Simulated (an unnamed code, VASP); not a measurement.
**ZnO (zincite) in two plane-wave programs**

Wanted: the spread between two codes on one cell, functional and k mesh. The structure shown is the end of the unnamed-code relaxation below.

Method: plane waves, with VASP 6.6.1 beside it; LDA, in the unnamed code.

**1. The structure**

Symmetry: P6_3mc, No. 186, hexagonal system. Conventional cell: a = 3.250 Å, b = 3.250 Å, c = 5.253 Å, α = 90.00°, β = 90.00°, γ = 120.00°. Nearest to O lie 4 Zn at 1.98 to 1.99 Å. Zn has 4 O at 1.98 to 1.99 Å nearest. Farther neighbours and most contacts between anions are not listed.

Structure file:

```cif
data_structure
_symmetry_space_group_name_H-M 'P6_3mc'
_symmetry_Int_Tables_number 186
_cell_length_a 3.2500
_cell_length_b 3.2500
_cell_length_c 5.2534
_cell_angle_alpha 90.000
_cell_angle_beta 90.000
_cell_angle_gamma 120.000
_cell_volume 48.05
loop_
_atom_site_label
_atom_site_type_symbol
_atom_site_symmetry_multiplicity
_atom_site_Wyckoff_symbol
_atom_site_fract_x
_atom_site_fract_y
_atom_site_fract_z
_atom_site_occupancy
O1 O 2 b 0.66667 0.33333 0.37880 1
Zn1 Zn 2 b 0.33333 0.66667 0.50021 1
```

**2. The unnamed code: relaxation, LDA**

The unnamed code runs on its PAW soft_1 files.

This run makes the geometry at which the two programs are then compared.

Input file input.yaml:

```yaml
crystal:
  lattice:
    - [3.2500090009, 0.0, 0.0]
    - [-1.6250045004, 2.8145903573, 0.0]
    - [0.0, 0.0, 5.2533290803]
  atoms:
    - { symbol: O, position: [0.6666666667, 0.3333333333, 0.3787819941] }
    - { symbol: O, position: [0.3333333333, 0.6666666667, 0.8787819941] }
    - { symbol: Zn, position: [0.3333333333, 0.6666666667, 0.5002280059] }
    - { symbol: Zn, position: [0.6666666667, 0.3333333333, 0.0002280059] }
kpoints:
  mp_grid: { grid: [15, 15, 10] }
hamiltonian:
  xc: lda
  pseudopotentials: { kind: paw, paw: { folder: soft_1 }, xc_functional: pbe }
scf:
  occupations: { method: gaussian, width: 0.02 }
output:
  forces: true
  stress: true
  eigenvalues: true
relax:
  adjacent_minimum: "off"
  f_tol: 0.001
  max_steps: 60
  cell: { stress_tol: 0.01, fix: [volume] }
```

Launch:

```sh
$ dft run input.yaml --threads 8 --pin off --max-ram 16384MiB --backend cpu --events-out ev --progress --plain --runs-dir out
```

Numbers of over 12 decimals in the logs are rounded to 6 here.

Log:

```text
Engine: dft, aarch64-unknown-linux-gnu
Pseudopotentials: kind: paw
Pseudopotential: O, paw, valence charge 6, recommended cutoff 420 eV (normal), soft_1/O.paw
Pseudopotential: Zn, paw, valence charge 12, recommended cutoff 420 eV (normal), soft_1/Zn.paw
Functional definition: SPW92
  exchange = slater_x
  correlation = pw_c
Crystal: 4 atoms, lattice volume = 48.055 Å³
Basis set: ecut = 420 eV, 941 PW (Γ)
Bands: 22, of which v1, the nominal top of the filled ones, is band 18 counted from 1 (17 counted from 0)
Symmetry: 12 space group operations
Space group: P63mc (ITA 186), of the structure as read, at distance tolerance 3.6e-5 Å
k-points: 162 of 2250 (time reversal used)
Non-local potential: O, projectors of the file, l = 0: 2, l = 1: 2, l = 2: 1
Non-local potential: Zn, projectors of the file, l = 0: 2, l = 1: 2, l = 2: 3, l = 3: 1
PAW form: soft (Blöchl's): semilocal exchange-correlation on the pseudo side does not see the compensation charge
PAW frozen core: O, regenerated for the run's functional, and the local potential with it (the file was generated under x = pbe(κ = 0.804, μ = 0.219515), c = pbe(β = 0.066725))
PAW frozen core: Zn, regenerated for the run's functional, and the local potential with it (the file was generated under x = pbe(κ = 0.804, μ = 0.219515), c = pbe(β = 0.066725))
PAW one-centre angular grid: O, 110 points (default); XC on 64 Gauss nodes
PAW one-centre angular grid: Zn, 590 points (default); XC on 64 Gauss nodes
Initial density: superposition of atomic densities (chi_scale 0.1, normalization cell, long waves kept (reshape's long-wave potential 0.00 eV rms))
Initial wavefunctions: pseudopotential atomic-orbital guess
Functional: x = slater, c = lda
SCF iter   1: F=—  HF=-7604.870713 eV  |F-HF|=—  |Δ(HF+E_count)|=         —  Δρ=1.09e-1  dr2=3.10e0  ethr=3.10e-3  ⟨swp⟩=6.1  Hψ=18237  notcnv=0
preconditioner: auto → Resta (q_TF=auto, 2.600 Å⁻¹)  ε∞=6.5  [insulator: Δε(μ)=1.073 eV  Ē_g=13.739 eV  σ=0.020 eV  W_gap=1.00  n_scr=22 (ndim 8)  ℏωp=32.1 eV  f_vac=0.000  D(μ)=0.00/eV (n_scr^D=0)  ε∞_Penn≈6.5]
SCF iter   2: F=—  HF=-7603.996911 eV  |F-HF|=—  |Δ(HF+E_count)|=   8.74e-1  Δρ=2.23e-2  dr2=1.71e-1  ethr=3.10e-3  ⟨swp⟩=2.5  Hψ=8204  notcnv=0
SCF iter   3: F=—  HF=-7603.889517 eV  |F-HF|=—  |Δ(HF+E_count)|=   1.07e-1  Δρ=1.64e-2  dr2=1.15e-1  ethr=4.74e-4  ⟨swp⟩=2.0  Hψ=8100  notcnv=0
SCF iter   4: F=—  HF=-7603.876023 eV  |F-HF|=—  |Δ(HF+E_count)|=   1.35e-2  Δρ=7.40e-3  dr2=1.48e-2  ethr=3.19e-4  ⟨swp⟩=2.1  Hψ=6826  notcnv=0
SCF iter   5: F=—  HF=-7603.881814 eV  |F-HF|=—  |Δ(HF+E_count)|=   5.79e-3  Δρ=1.75e-3  dr2=1.87e-3  ethr=4.11e-5  ⟨swp⟩=2.0  Hψ=7959  notcnv=0
SCF iter   6: F=—  HF=-7603.881645 eV  |F-HF|=—  |Δ(HF+E_count)|=   1.69e-4  Δρ=6.96e-4  dr2=1.61e-4  ethr=5.21e-6  ⟨swp⟩=2.8  Hψ=6668  notcnv=0
SCF iter   7: F=—  HF=-7603.881671 eV  |F-HF|=—  |Δ(HF+E_count)|=   2.59e-5  Δρ=1.35e-4  dr2=4.51e-6  ethr=4.47e-7  ⟨swp⟩=2.4  Hψ=6157  notcnv=0
SCF iter   8: F=—  HF=-7603.881671 eV  |F-HF|=—  |Δ(HF+E_count)|=   3.98e-7  Δρ=1.69e-5  dr2=1.63e-7  ethr=1.25e-8  ⟨swp⟩=2.0  Hψ=5972  notcnv=0
SCF iter   9: F=-7603.881671 eV  HF=-7603.881671 eV  |F-HF|=3.73e-11  |Δ(HF+E_count)|=   4.85e-8  Δρ=2.52e-6  dr2=3.70e-9  ethr=2.78e-10  ⟨swp⟩=4.6  Hψ=14223  notcnv=0
SCF 1 converged in 9 iterations: F = -7603.881671 eV  dr2 = 3.70e-9
  greatest PAW one-centre occupation: 0.988 electrons in one spin orbital (limit 2), on the Zn atom at site 2 (counted from 0), in its partial waves of l = 2
relax step   1: F+E_penalty+E_count = -7603.88167121 eV  Δ(F+E_penalty+E_count) = +0.000e0 eV  max|allowed force component| = 1.337e-3 eV/Å  Δτ_max = 0.0000 Å  P = -8.251 GPa  Ω = 48.055 Å³  fix = [volume]  reactions: volume -8.251 GPa  (9 SCF iters, dr2 threshold 1.00e-7 eV, accepted)
[...]
relax step   2: F+E_penalty+E_count = -7603.88167131 eV  Δ(F+E_penalty+E_count) = -9.775e-8 eV  max|allowed force component| = 1.104e-3 eV/Å  Δτ_max = 0.0000 Å  P = -8.251 GPa  Ω = 48.055 Å³  fix = [volume]  reactions: volume -8.251 GPa  (4 SCF iters, dr2 threshold 2.56e-10 eV, accepted)
[...]
relax step   3: F+E_penalty+E_count = -7603.88167153 eV  Δ(F+E_penalty+E_count) = -2.187e-7 eV  max|allowed force component| = 5.982e-5 eV/Å  Δτ_max = 0.0001 Å  P = -8.251 GPa  Ω = 48.055 Å³  energy of the carried Pulay correction = +5.621e-17 eV  fix = [volume]  reactions: volume -8.251 GPa  (5 SCF iters, dr2 threshold 7.61e-11 eV, accepted)
[...]
relax step   4: F+E_penalty+E_count = -7603.88167153 eV  Δ(F+E_penalty+E_count) = +0.000e0 eV  max|allowed force component| = 6.020e-5 eV/Å  Δτ_max = 0.0000 Å  P = -8.251 GPa  Ω = 48.055 Å³  fix = [volume]  reactions: volume -8.251 GPa  stress off target by 3.70e-3 GPa on what of the cell is left free  SCF on the basis re-selected at this cell (its energy is not comparable with the rows above)  (7 SCF iters)
basis re-selected at this cell: Δ(F+E_penalty+E_count) = +0.000e0 eV, ΔP = -0.000 GPa vs the last step (what re-selecting the basis moved, of the pressure what is left beyond the Pulay correction that the steps carried, after the strain that the cell walked since its last selection, with what the two solves' SCF thresholds leave and, on support functions, any second-order correction that the steps lacked; it is no measure of the basis error at this ecutwfc). This SCF's stress stands 3.70e-3 GPa from its target on what of the cell is left free (relax.cell.stress_tol is 1.00e-2 GPa) and its largest allowed force component is 6.02e-5 eV/Å (relax.f_tol is 1.00e-3 eV/Å): [rest of the remark cut]
SCF converged after 7 iterations
Free energy (F): -7603.881672 eV
Harris-Foulkes:  -7603.881672 eV  (|F-HF|=1.82e-12)
Internal energy: -7603.881672 eV  (E = F + TS)
E sigma→0 (E₀):  -7603.881672 eV
Fermi energy:    6.943312 eV
--- Per-component energies (eV) ---
  E_band       = 43.104539
  E_kinetic    = 627.645729
  E_local      = -4457.854224  (includes V_loc(G=0)·N_el)
  E_nonlocal   = 1762.433681
  E_hartree    = 1666.186447
  E_xc         = -294.301473
  E_vxc        = -281.770639  (∫ρ·V_xc dr)
  E_paw        = -3957.874380  (= ΣΔE_a)
  E_vpaw       = -939.724057  (= ΣTr[D̂ρ^β])
  E_aug_tail   = 0.001146  (compensation charges beyond the density's cutoff)
  E_ewald      = -2953.426727
  E_core_change = 3.308130  (= ΣΔE_core)
  E_smearing   = -0.000000  (= −TS)
  E_closure    = -0.000000  (closes the sum)
  Σ components = -7603.881672   (vs F -7603.881672, Δ=0.00e0)
--- Forces (eV/Å), atoms counted from 1 ---
  atom   1  O      0.00000000     0.00000000     0.00005643
  atom   2  O      0.00000000    -0.00000000     0.00005643
  atom   3  Zn     0.00000000     0.00000000    -0.00006397
  atom   4  Zn    -0.00000000    -0.00000000    -0.00006397
  max |Σ_I F_I| component: 1.51e-5 eV/Å
--- Stress (GPa, compression-positive) ---
       -8.252414       0.000000       0.000000
        0.000000      -8.252414       0.000000
       -0.000000       0.000000      -8.246871
  P = ⅓ Tr σ = -8.2506 GPa (-82.506 kbar)
--- Band table (eV; the first three rows and the last of 162) ---
  k-point 0: bands = [... 14 lower, 5.8016, 6.5026, 6.5916, 6.5916, 7.2946, 11.6561, 14.5895, 19.2789]
  k-point 1: bands = [... 14 lower, 5.8212, 6.2287, 6.5722, 6.5722, 7.5980, 11.5712, 14.6642, 19.2800]
  k-point 2: bands = [... 14 lower, 5.8783, 5.8783, 6.5172, 6.5172, 8.1406, 11.3283, 14.8858, 19.0536]
  k-point 161: bands = [... 14 lower, 3.8895, 3.8895, 5.3378, 5.3378, 14.3767, 14.3767, 14.4235, 14.4235]
--- Relaxed structure (3 steps of the walk, 3 accepted, 1 SCFs on fresh bases) ---
  F+E_penalty+E_count = -7603.88167153 eV   max|allowed force component| = 6.020e-5 eV/Å   (the final SCF, on the basis selected at the relaxed cell)
  cell:  # Å, volume = 48.0545 Å³
    - [3.250002, -2.8867409167077872e-11, 0]
    - [-1.625001, 2.814584, 0]
    - [0, 0, 5.253353]
  atoms:
    - { symbol: O, position: [0.666667, 0.333333, 0.378803] }
    - { symbol: O, position: [0.333333, 0.666667, 0.878803] }
    - { symbol: Zn, position: [0.333333, 0.666667, 0.500207] }
    - { symbol: Zn, position: [0.666667, 0.333333, 0.000207074] }
```

The job ended after 11 s (8 threads of Arm Neoverse V1, shared host; peak memory 0.57 GiB).

**3. VASP: single point, LDA, pair 1**

The same cell, functional (in two slightly different forms), mesh and smearing now go to VASP, with its own data sets.

Lines of VASP's logs that name or quote its potential files are left out.

Input file INCAR:

```
SYSTEM = ZnO
PREC = Accurate
ENCUT = 600
EDIFF = 1E-06
NELM = 120
ISMEAR = 0
SIGMA = 0.02
LREAL = .FALSE.
ALGO = Normal
GGA = CA
NBANDS = 24
LORBIT = 11
LWAVE = .FALSE.
LCHARG = .FALSE.
ISIF = 2
LASPH = .TRUE.
GGA_COMPAT = .FALSE.
EFERMI = MIDGAP
KPAR = 2
```

Input file POSCAR:

```
ZnO
1.0
    3.2500015503      0.0000000000      0.0000000000
   -1.6250007751      2.8145839049      0.0000000000
    0.0000000000      0.0000000000      5.2533531666
O Zn
2 2
Direct
    0.6666666667      0.3333333333      0.3788029258
    0.3333333333      0.6666666667      0.8788029258
    0.3333333333      0.6666666667      0.5002070742
    0.6666666667      0.3333333333      0.0002070742
```

Input file KPOINTS:

```
Automatic mesh
0
Gamma
15 15 10
0 0 0
```

The projector-augmented-wave data sets are O and Zn (LDA family, release 64).

Launch:

```sh
$ mpirun -np 2 vasp_std
```

Log:

```text
[banner, memory and clock lines left out]
running    2 mpi-ranks, on    1 nodes
 distrk:  each k-point on    1 cores,    2 groups
 distr:  one band on    1 cores,    1 groups

 POSCAR found type information on POSCAR O Zn
 POSCAR found :  2 types and       4 ions
 LDA part: xc-table for (Slater(with rela. corr.)+CA(PZ))
 , standard interpolation
 POSCAR, INCAR and KPOINTS ok, starting setup
 FFT: planning ... GRIDC
 FFT: planning ... GRID_SOFT
 FFT: planning ... GRID
 WAVECAR not read
 entering main loop
       N       E                     dE             d eps       ncg     rms          rms(c)
DAV:   1     0.297766607902E+03    0.29777E+03   -0.20245E+04  7840   0.240E+03
DAV:   2     0.618672780694E+01   -0.29158E+03   -0.27657E+03  8392   0.451E+02
DAV:   3    -0.236432405607E+02   -0.29830E+02   -0.29567E+02  8944   0.148E+02
DAV:   4    -0.241562173201E+02   -0.51298E+00   -0.51261E+00  8928   0.203E+01
DAV:   5    -0.241594204094E+02   -0.32031E-02   -0.32030E-02  8944   0.156E+00    0.142E+01
DAV:   6    -0.210519811597E+02    0.31074E+01   -0.85402E+00 13776   0.674E+01    0.902E+00
DAV:   7    -0.211721389563E+02   -0.12016E+00   -0.24610E+00  8328   0.178E+01    0.532E+00
DAV:   8    -0.211612616289E+02    0.10877E-01   -0.69701E-01 10432   0.754E+00    0.169E+00
DAV:   9    -0.211070145894E+02    0.54247E-01   -0.12762E-01 11728   0.699E+00    0.346E-01
DAV:  10    -0.211092583794E+02   -0.22438E-02   -0.40918E-02  7848   0.146E+00    0.962E-02
DAV:  11    -0.211091935600E+02    0.64819E-04   -0.62030E-04 10824   0.350E-01    0.225E-02
DAV:  12    -0.211091895499E+02    0.40101E-05   -0.75886E-05  8944   0.277E-01    0.735E-03
DAV:  13    -0.211091922044E+02   -0.26545E-05   -0.10015E-05 11432   0.653E-02    0.119E-02
DAV:  14    -0.211091902427E+02    0.19617E-05   -0.46935E-06  8040   0.191E-02    0.318E-03
DAV:  15    -0.211091901861E+02    0.56688E-07   -0.33563E-07  4360   0.586E-03
   1 F= -.21109190E+02 E0= -.21109190E+02  d E =-.870951-144
```

OUTCAR, selected parts (step 3):

```text
ion  position               nearest neighbor table
   1  0.667  0.333  0.379-   3 1.98   3 1.98   3 1.98   4 1.99
   2  0.333  0.667  0.879-   4 1.98   4 1.98   4 1.98   3 1.99
   3  0.333  0.667  0.500-   1 1.98   1 1.98   1 1.98   2 1.99
   4  0.667  0.333  0.000-   2 1.98   2 1.98   2 1.98   1 1.99

  LATTYP: Found a hexagonal cell.
 ALAT       =     3.2500015503
 C/A-ratio  =     1.6164155879

 Subroutine GETGRP returns: Found 12 space group operations
 (whereof  6 operations were pure point group operations)

The static configuration has the point symmetry C_3v.
 The point group associated with its full space group is C_6v.

 Found    162 irreducible k-points:

   k-points           NKPTS =    162   k-points in BZ     NKDIM =    162   number of bands    NBANDS=     24

   dimension x,y,z NGX =    28 NGY =   28 NGZ =   42
   dimension x,y,z NGXF=    56 NGYF=   56 NGZF=   84

   ENCUT  =  600.0 eV  44.10 Ry    6.64 a.u.   6.49  6.49 10.49*2*pi/ulx,y,z

   NELECT =      36.0000    total number of electrons

 k-points in reciprocal lattice and weights: Automatic mesh
   0.00000000  0.00000000  0.00000000       0.000
   0.06666667 -0.00000000  0.00000000       0.003
   0.13333333  0.00000000  0.00000000       0.003
   0.20000000 -0.00000000  0.00000000       0.003
   0.26666667  0.00000000  0.00000000       0.003
   0.33333333 -0.00000000  0.00000000       0.003
   0.40000000 -0.00000000  0.00000000       0.003
   0.46666667  0.00000000  0.00000000       0.003
   0.06666667  0.06666667  0.00000000       0.003
[...]
0.33333333  0.26666667  0.50000000       0.005
   0.33333333  0.33333333  0.50000000       0.001

 average (electrostatic) potential at core
       1 -74.3914       2 -74.3914       3 -37.1419       4 -37.1419

 E-fermi :   1.1519

 k-point     1 :       0.0000    0.0000    0.0000
  band No.  band energies     occupation
    ...
     14       0.0032      2.00000
     15       0.0032      2.00000
     16       0.7071      2.00000
     17       0.7937      2.00000
     18       0.7937      2.00000
     19       1.5100      0.00000
     20       5.8680      0.00000
     21       8.8021      0.00000
     22      13.4615      0.00000
     23      13.4615      0.00000
    ...

 k-point     2 :       0.0667   -0.0000    0.0000
  band No.  band energies     occupation
    ...
     14      -0.1665      2.00000
     15      -0.0575      2.00000
     16       0.4276      2.00000
     17       0.6787      2.00000
     18       0.7618      2.00000
     19       1.9291      0.00000
     20       6.0607      0.00000
     21       8.8007      0.00000
     22      12.9456      0.00000
     23      13.5033      0.00000
    ...

 k-point     3 :       0.1333    0.0000    0.0000
  band No.  band energies     occupation
    ...
     14      -0.6296      2.00000
     15      -0.2283      2.00000
     16      -0.0887      2.00000
     17       0.5889      2.00000
     18       0.6694      2.00000
     19       2.6184      0.00000
     20       6.5631      0.00000
     21       8.7947      0.00000
     22      11.9361      0.00000
     23      13.5441      0.00000
    ...

  Total       -2.2562440     -2.2562440     -2.2592199     -0.0000000     -0.0000000      0.0000000
  in kB      -75.2250134    -75.2250134    -75.3242333     -0.0000000     -0.0000000      0.0000000
  external PRESSURE =     -75.2580867 kB  Pullay stress =       0.0000000 kB

  energy-cutoff  :      600.00
  volume of cell :       48.05
      direct lattice vectors                 reciprocal lattice vectors
     3.250001550  0.000000000  0.000000000     0.307692161  0.177646152  0.000000000
    -1.625000775  2.814583905  0.000000000     0.000000000  0.355292304  0.000000000
     0.000000000  0.000000000  5.253353167     0.000000000  0.000000000  0.190354611

 POSITION                                       TOTAL-FORCE (eV/Angst)
 -----------------------------------------------------------------------------------
      1.62500      0.93819      1.98999         0.000000      0.000000     -0.001054
     -0.00000      1.87639      4.61666         0.000000     -0.000000     -0.001054
     -0.00000      1.87639      2.62776        -0.000000     -0.000000      0.001054
      1.62500      0.93819      0.00109        -0.000000     -0.000000      0.001054
 -----------------------------------------------------------------------------------
    total drift:                               -0.000000      0.000000     -0.000440

  FREE ENERGIE OF THE ION-ELECTRON SYSTEM (eV)
  ---------------------------------------------------
  free  energy   TOTEN  =       -21.1091901861 eV

  energy  without entropy=      -21.1091901861  energy(sigma->0) =      -21.10919019

 total charge
# of ion       s       p       d       tot
------------------------------------------
    1        1.533   3.430   0.000   4.964
    2        1.533   3.430   0.000   4.964
    3        0.465   0.491   9.898  10.854
    4        0.465   0.491   9.898  10.854
--------------------------------------------------
tot          3.997   7.843  19.796  31.635

[... 3 further parts left out ...]
```

The run ends at a pressure of -7.53 GPa, with forces up to 0.0011 eV/Å.

**4. Comparison**

Known differences besides the potentials themselves: the two LDA forms differ slightly; the cutoff is 420 eV in the unnamed code and 600 eV in VASP; VASP's log shows a relativistic correction to its local exchange, the unnamed code's none; the unnamed code's pressure holds a Pulay correction, VASP's none. Total energies have different zeros and are not compared.

The two programs side by side:

```csv
quantity,unnamed code,VASP,difference
pressure (GPa),-8.25,-7.53,-0.72
gap on the k mesh (eV),0.703,0.716,-0.013
```

A gap on the mesh is an upper bound, since the band edges may lie between its points.

**5. The unnamed code: relaxation, LDA**

This run makes the geometry at which the two programs are then compared. The cell compared in this pair holds 44.43 Å³, against 48.05 Å³ for the pair before.

The structure compared here is the end of the unnamed-code relaxation.

input.yaml, the sections that differ from step 2:

```yaml
crystal:
  lattice:
    - [3.166061842, 0.0, 0.0]
    - [-1.583030921, 2.7418899851, 0.0]
    - [0.0, 0.0, 5.1178217728]
  atoms:
    - { symbol: O, position: [0.6666666667, 0.3333333333, 0.3787375587] }
    - { symbol: O, position: [0.3333333333, 0.6666666667, 0.8787375587] }
    - { symbol: Zn, position: [0.3333333333, 0.6666666667, 0.5002724413] }
    - { symbol: Zn, position: [0.6666666667, 0.3333333333, 0.0002724413] }
# kpoints, hamiltonian, scf, output, relax: as in step 2
```

Launch:

```sh
$ dft run input.yaml --threads 8 --pin off --max-ram 16384MiB --backend cpu --events-out ev --progress --plain --runs-dir out
```

Log:

```text
[...]
Crystal: 4 atoms, lattice volume = 44.428 Å³
Basis set: ecut = 420 eV, 845 PW (Γ)
Bands: 22, of which v1, the nominal top of the filled ones, is band 18 counted from 1 (17 counted from 0)
Symmetry: 12 space group operations
[...]
k-points: 162 of 2250 (time reversal used)
[...]
--- Relaxed structure (4 steps of the walk, 4 accepted, 1 SCFs on fresh bases) ---
[...]
cell:  # Å, volume = 44.4278 Å³
    - [3.165694, 0, 0]
    - [-1.582847, 2.741572, 0]
    - [0, 0, 5.119010]
  atoms:
    - { symbol: O, position: [0.666667, 0.333333, 0.378666] }
    - { symbol: O, position: [0.333333, 0.666667, 0.878666] }
    - { symbol: Zn, position: [0.333333, 0.666667, 0.500344] }
    - { symbol: Zn, position: [0.666667, 0.333333, 0.000344383] }
[key lines of the parts left out:]
SCF converged after 6 iterations
Free energy (F): -7603.946158 eV
Fermi energy:    8.224346 eV
P = ⅓ Tr σ = 3.4011 GPa (34.011 kbar)
```

It took 13 s on 8 threads of Arm Neoverse V1, shared host; peak memory 0.56 GiB.

(Part 1 of 2 ends here.)

[Lines on the potential files, build, host, timing and source positions are cut from VASP's logs without a mark.]

[Logs are printed without paths, hosts, clocks, repeated set-up lines and the standing remarks that a program may print on its own settings, such as how far it seeks lower states.]

[Hosts, paths, dates, database ids (printed as entryN), source tags and the programs' standing remarks are cut or masked in the printed files.]

[VASP runs that did not converge can be left out without a line of their own.]
